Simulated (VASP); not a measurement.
# Li3Rh (Fm-3m) in VASP: single point with PBEsol

Aim: the single point of Li3Rh with PBEsol.

All numbers are computed with VASP 6.6.1; they aren't measurements. Logs are shortened: lines on timing, memory, paths and dates and some standing lists are left out, and cuts for length are marked.

### 1 The cell of the first run

It takes space group Fm-3m (No. 225, cubic). The conventional cell has a = 5.963 Å, b = 5.963 Å, c = 5.963 Å, α = 90.00°, β = 90.00°, γ = 90.00°. Li (site symmetry -43m) has 10 Li at 2.58 to 2.98 Å and 4 Rh at 2.58 Å within 3.4 Å. Within 3.4 Å of Li (site symmetry m-3m) lie 8 Li at 2.58 Å and 6 Rh at 2.98 Å. Within 3.4 Å of Rh (site symmetry m-3m) lie 14 Li at 2.58 to 2.98 Å.

### 2 Single point, PBEsol

INCAR reads:

```
SYSTEM = Li3Rh
  ALGO = Normal
  EDIFF = 1E-6
  ENCUT = 750
  GGA = PS
  GGA_COMPAT = .False.
  ISIF = 2
  ISMEAR = 0
  LASPH = .True.
  LCHARG = .False.
  LREAL = .False.
  LWAVE = .False.
  NBANDS = 20
  NELM = 120
  PREC = Accurate
  SIGMA = 0.05
```

KPOINTS reads:

```
k-points
0
Gamma
  12 12 12
  0 0 0
```

POSCAR reads:

```
Li3Rh
1.0
    0.0000000000      2.9814105800      2.9814105800
    2.9814105800      0.0000000000      2.9814105800
    2.9814105800      2.9814105800      0.0000000000
Li Rh
3 1
Direct
    0.2500000000      0.2500000000      0.2500000000
    0.7500000000      0.7500000000      0.7500000000
    0.5000000000      0.5000000000      0.5000000000
    0.0000000000      0.0000000000      0.0000000000
```

Potentials or basis: VASP PAW PBE potentials, release 64 (Li_sv, Rh_pv).

Command:

```sh
> cat potpaw_PBE.64/Li_sv/POTCAR potpaw_PBE.64/Rh_pv/POTCAR > POTCAR
> mpirun -np 1 vasp_std > vasp.out
```

OUTCAR:

```text
SYSTEM = Li3Rh
   EDIFF = 1E-6
   ENCUT = 750
   GGA = PS
   ISIF = 2
   ISMEAR = 0
   LASPH = .True.
   LREAL = .False.
   NELM = 120
   PREC = Accurate

 ion  position               nearest neighbor table
   1  0.250  0.250  0.250-   4 2.58   4 2.58   4 2.58   3 2.58   3 2.58   3 2.58   4 2.58   3 2.58

   2  0.750  0.750  0.750-   3 2.58   3 2.58   3 2.58   4 2.58   4 2.58   4 2.58   4 2.58   3 2.58

   3  0.500  0.500  0.500-   1 2.58   1 2.58   1 2.58   2 2.58   2 2.58   2 2.58   2 2.58   1 2.58
                             4 2.98   4 2.98   4 2.98   4 2.98   4 2.98   4 2.98
   4  0.000  0.000  0.000-   2 2.58   2 2.58   2 2.58   1 2.58   1 2.58   1 2.58   2 2.58   1 2.58
                             3 2.98   3 2.98   3 2.98   3 2.98   3 2.98   3 2.98

  LATTYP: Found a face centered cubic cell.
 ALAT       =     5.9628211600

  Lattice vectors:

 A1 = (   0.0000000000,   2.9814105800,   2.9814105800)
 A2 = (   2.9814105800,   0.0000000000,   2.9814105800)
 A3 = (   2.9814105800,   2.9814105800,   0.0000000000)

Analysis of symmetry for initial positions (statically):
=====================================================================
 Subroutine PRICEL returns:
 Original cell was already a primitive cell.

 Routine SETGRP: Setting up the symmetry group for a
 face centered cubic supercell.

 Subroutine GETGRP returns: Found 48 space group operations
 (whereof 48 operations were pure point group operations)
 out of a pool of 48 trial point group operations.

The static configuration has the point symmetry O_h .

Analysis of symmetry for dynamics (positions and initial velocities):
=====================================================================
 Subroutine PRICEL returns:
 Original cell was already a primitive cell.

 Routine SETGRP: Setting up the symmetry group for a
 face centered cubic supercell.

 Subroutine GETGRP returns: Found 48 space group operations
 (whereof 48 operations were pure point group operations)
 out of a pool of 48 trial point group operations.

The dynamic configuration has the point symmetry O_h .

 Subroutine INISYM returns: Found 48 space group operations
 (whereof 48 operations are pure point group operations),
 and found     1 'primitive' translations

----------------------------------------------------------------------------------------

                                     Primitive cell

  volume of cell :      53.0024

  direct lattice vectors                    reciprocal lattice vectors
     0.000000000  2.981410580  2.981410580    -0.167705852  0.167705852  0.167705852
     2.981410580  0.000000000  2.981410580     0.167705852 -0.167705852  0.167705852
     2.981410580  2.981410580  0.000000000     0.167705852  0.167705852 -0.167705852

  length of vectors
     4.216351277  4.216351277  4.216351277     0.290475056  0.290475056  0.290475056

  position of ions in fractional coordinates (direct lattice)
     0.250000000  0.250000000  0.250000000
     0.750000000  0.750000000  0.750000000
     0.500000000  0.500000000  0.500000000
     0.000000000  0.000000000  0.000000000

  ion indices of the primitive-cell ions
   primitive index   ion index
                 1           1
                 2           2
                 3           3
                 4           4

----------------------------------------------------------------------------------------

 KPOINTS: k-points

Automatic generation of k-mesh.
 Grid dimensions read from file:
 generate k-points for:   12   12   12

 Generating k-lattice:

  Cartesian coordinates                     Fractional coordinates (reciprocal lattice)
    -0.013975488  0.013975488  0.013975488     0.083333333  0.000000000  0.000000000
     0.013975488 -0.013975488  0.013975488     0.000000000  0.083333333  0.000000000
     0.013975488  0.013975488 -0.013975488     0.000000000  0.000000000  0.083333333

  Length of vectors
     0.024206255  0.024206255  0.024206255

  Shift w.r.t. Gamma in fractional coordinates (k-lattice)
     0.000000000  0.000000000  0.000000000

 Subroutine IBZKPT returns following result:
 ===========================================

 Found     72 irreducible k-points:

 Following reciprocal coordinates:
            Coordinates               Weight
  0.000000  0.000000  0.000000      1.000000
  0.083333  0.000000  0.000000      8.000000
  0.166667  0.000000  0.000000      8.000000
  0.250000  0.000000  0.000000      8.000000
  0.333333  0.000000  0.000000      8.000000
  0.416667  0.000000  0.000000      8.000000
[... 16 lines left out ...]
  0.500000  0.166667  0.000000     24.000000
 -0.416667  0.166667  0.000000     24.000000
 [... further k-points ...]
   k-points           NKPTS =     72   k-points in BZ     NKDIM =     72   number of bands    NBANDS=     20
   number of dos      NEDOS =    301   number of ions     NIONS =      4
   total plane-waves  NPLWV =  64000
   dimension x,y,z NGX =    40 NGY =   40 NGZ =   40
   dimension x,y,z NGXF=    80 NGYF=   80 NGZF=   80
   ions per type =               3   1
   NGX,Y,Z   is equivalent  to a cutoff of  15.77, 15.77, 15.77 a.u.
   NGXF,Y,Z  is equivalent  to a cutoff of  31.54, 31.54, 31.54 a.u.
 SYSTEM =  Li3Rh
   PREC   = accura    normal or accurate (medium, high low for compatibility)
   ISTART =      0    job   : 0-new  1-cont  2-samecut
   ICHARG =      2    charge: 1-file 2-atom 10-const
   ISPIN  =      1    spin polarized calculation?
   LNONCOLLINEAR =      F non collinear calculations
   LSORBIT =      F    spin-orbit coupling
   LASPH  =      T    aspherical Exc in radial PAW
   ENCUT  =  750.0 eV  55.12 Ry    7.42 a.u.   9.42  9.42  9.42*2*pi/ulx,y,z
   NELM   =    120;   NELMIN=  2; NELMDL= -5     # of ELM steps
   EDIFF  = 0.1E-05   stopping-criterion for ELM
   LREAL  =      F    real-space projection
   EDIFFG = 0.1E-04   stopping-criterion for IOM
   NSW    =      0    number of steps for IOM
   IBRION =     -1    ionic relax: 0-MD 1-quasi-New 2-CG
   NFREE  =      0    steps in history (QN), initial steepest desc. (CG)
   ISIF   =      2    stress and relaxation
   ISYM   =      2    0-nonsym 1-usesym 2-fastsym
   POTIM  = 0.5000    time-step for ionic-motion
   TEBEG  =    0.0;   TEEND  =   0.0 temperature during run
   PSTRESS=    0.0 pullay stress
   NELECT =      24.0000    total number of electrons
   NUPDOWN=      -1.0000    fix difference up-down
   EMIN   =  10.00;   EMAX   =-10.00  energy-range for DOS
   EFERMI =   0.00;   METHOD = LEGACY
   ISMEAR =     0;   SIGMA  =   0.05  broadening in eV -4-tet -1-fermi 0-gaus
   EFERMI_NEDOS =   21; number of points for ismear=-14 and -15
   IALGO  =     38    algorithm
   IMIX   =      4    mixing-type and parameters
     AMIX     =   0.40;   BMIX     =  1.00
     AMIX_MAG =   1.60;   BMIX_MAG =  1.00
  volume/ion in A,a.u.               =      13.25        89.42
  Fermi-wavevector in a.u.,A,eV,Ry     =   1.257130  2.375631 21.502312  1.580375
  Thomas-Fermi vector in A             =   2.390804
   LORBIT       =      0    0 simple, 1 ext, 2 COOP (PROOUT), +10 PAW based schemes
   GGA     = PS    functional components
   LHFCALC =     F    Hartree Fock is set to
   AEXX    =    0.0000 exact exchange contribution
   IVDW    =     0    specifies the selected vdW correction
   LEPSILON=     F    determine dielectric tensor
   LRPA    =     F    only Hartree local field effects (RPA)
 non-spin polarized calculation
 Gauss-broadening in eV      SIGMA  =   0.05
  energy-cutoff  :      750.00
  volume of cell :       53.00
 maximum number of plane-waves:      2497
 NGX is ok and might be reduce to    40
   NGX = 19   NGY = 19   NGZ = 19

 number of electron      24.0000000 magnetization

 Free energy of the ion-electron system (eV)
  ---------------------------------------------------
  ext. energy  EPLUGINS =         0.00000000
  ---------------------------------------------------
  free energy    TOTEN  =       -13.93617066 eV

  energy without entropy =      -13.93545694  energy(sigma->0) =      -13.93581380

 E-fermi :   3.5337     XC(G=0):  -9.7906

 val. band max:        3.5030486186   @ k =   0.5000   0.0000   0.0000
 cond. band min:       3.5561107598   @ k =   0.5000   0.0833   0.0000
 fundamental gap:      0.0530621411
 Fermi energy:         3.5336805590

 k-point     1 :       0.0000    0.0000    0.0000
  band No.  band energies     occupation
      1     -41.1346      2.00000
      2     -41.0372      2.00000
      3     -41.0372      2.00000
      4     -41.0372      2.00000
      5     -40.5263      2.00000
      6     -40.5017      2.00000
[... 12 lines left out ...]
     19      12.6389      0.00000
     20      12.6389      0.00000

 k-point     2 :       0.0833    0.0000    0.0000
  band No.  band energies     occupation
      1     -41.1354      2.00000
      2     -41.0377      2.00000
      3     -41.0372      2.00000
      4     -41.0372      2.00000
      5     -40.5245      2.00000
      6     -40.5022      2.00000
[... 12 lines left out ...]
     19      12.5884      0.00000
     20      12.5884      0.00000

 k-point     3 :       0.1667    0.0000    0.0000
  band No.  band energies     occupation
      1     -41.1376      2.00000
      2     -41.0392      2.00000
      3     -41.0373      2.00000
      4     -41.0373      2.00000
      5     -40.5202      2.00000
      6     -40.5032      2.00000
[... 12 lines left out ...]
     19      12.8546      0.00000
     20      12.8546      0.00000

 k-point     4 :       0.2500    0.0000    0.0000
  band No.  band energies     occupation
      1     -41.1403      2.00000
      2     -41.0414      2.00000
      3     -41.0375      2.00000
      4     -41.0375      2.00000
      5     -40.5160      2.00000
      6     -40.5029      2.00000
[... 429 lines left out ...]
 k-point    23 :       0.5000    0.1667    0.0000
  band No.  band energies     occupation
      1     -41.1410      2.00000
      2     -41.0486      2.00000
      3     -41.0415      2.00000
      4     -41.0380      2.00000
      5     -40.5116      2.00000
      6     -40.4964      2.00000
[... 12 lines left out ...]
     19      13.8955      0.00000
     20      15.9311      0.00000

 k-point    24 :      -0.4167    0.1667    0.0000
  band No.  band energies     occupation
      1     -41.1413      2.00000
      2     -41.0481      2.00000
      3     -41.0422      2.00000
      4     -41.0379      2.00000
      5     -40.5115      2.00000
      6     -40.4962      2.00000
[... 12 lines left out ...]
     19      14.2801      0.00000
     20      15.3805      0.00000

 [... further k-points ...]

------------------------ aborting loop because EDIFF is reached ----------------------------------------

  FORCE on cell =-STRESS in cart. coord.  units (eV):
  Direction    XX          YY          ZZ          XY          YZ          ZX
  --------------------------------------------------------------------------------------
  -------------------------------------------------------------------------------------
  Total       -0.1420069     -0.1420069     -0.1420069      0.0000000      0.0000000      0.0000000
  in kB       -4.2926405     -4.2926405     -4.2926405      0.0000000      0.0000000      0.0000000
  external PRESSURE =      -4.2926405 kB  Pullay stress =       0.0000000 kB

 VOLUME and BASIS-vectors are now :
 -----------------------------------------------------------------------------
  energy-cutoff  :      750.00
  volume of cell :       53.00
      direct lattice vectors                 reciprocal lattice vectors
     0.000000000  2.981410580  2.981410580    -0.167705852  0.167705852  0.167705852
     2.981410580  0.000000000  2.981410580     0.167705852 -0.167705852  0.167705852
     2.981410580  2.981410580  0.000000000     0.167705852  0.167705852 -0.167705852

 POSITION                                       TOTAL-FORCE (eV/Angst)
 -----------------------------------------------------------------------------------
      1.49071      1.49071      1.49071         0.000000      0.000000      0.000000
      4.47212      4.47212      4.47212        -0.000000     -0.000000     -0.000000
      2.98141      2.98141      2.98141         0.000000      0.000000      0.000000
      0.00000      0.00000      0.00000         0.000000      0.000000      0.000000
 -----------------------------------------------------------------------------------
    total drift:                               -0.000000      0.000000      0.000000

  FREE ENERGIE OF THE ION-ELECTRON SYSTEM (eV)
  ---------------------------------------------------
  free  energy   TOTEN  =       -13.9361706597 eV

  energy  without entropy=      -13.9354569415  energy(sigma->0) =      -13.93581380
```

Wall time 2.3 min (1 thread of AMD EPYC 7R43 (Zen 3), shared host); peak memory 0.27 GiB.

What came out:

```yaml
Free_energy: -13.9362 eV
Pressure: -0.4 GPa
Band_gap_on_the_k_mesh: zero (bands 12 and 13 overlap by 0.28 eV)
```

Levels at points of the mesh, in eV from the Fermi level:
```csv
k point,band 9,band 10,band 11,band 12,band 13,band 14,band 15,band 16
"(0.00, 0.00, 0.00)",-1.42,-1.42,-0.67,-0.67,5.68,5.68,5.68,8.02
"(0.50, 0.00, 0.00)",-1.43,-0.94,-0.44,-0.44,-0.03,4.85,4.85,6.50
"(0.50, 0.50, 0.00)",-0.41,-0.41,-0.37,-0.09,0.49,1.27,1.27,6.93
```

Caveat: the PAW data sets were made with another functional, which shifts forces and pressure a little.
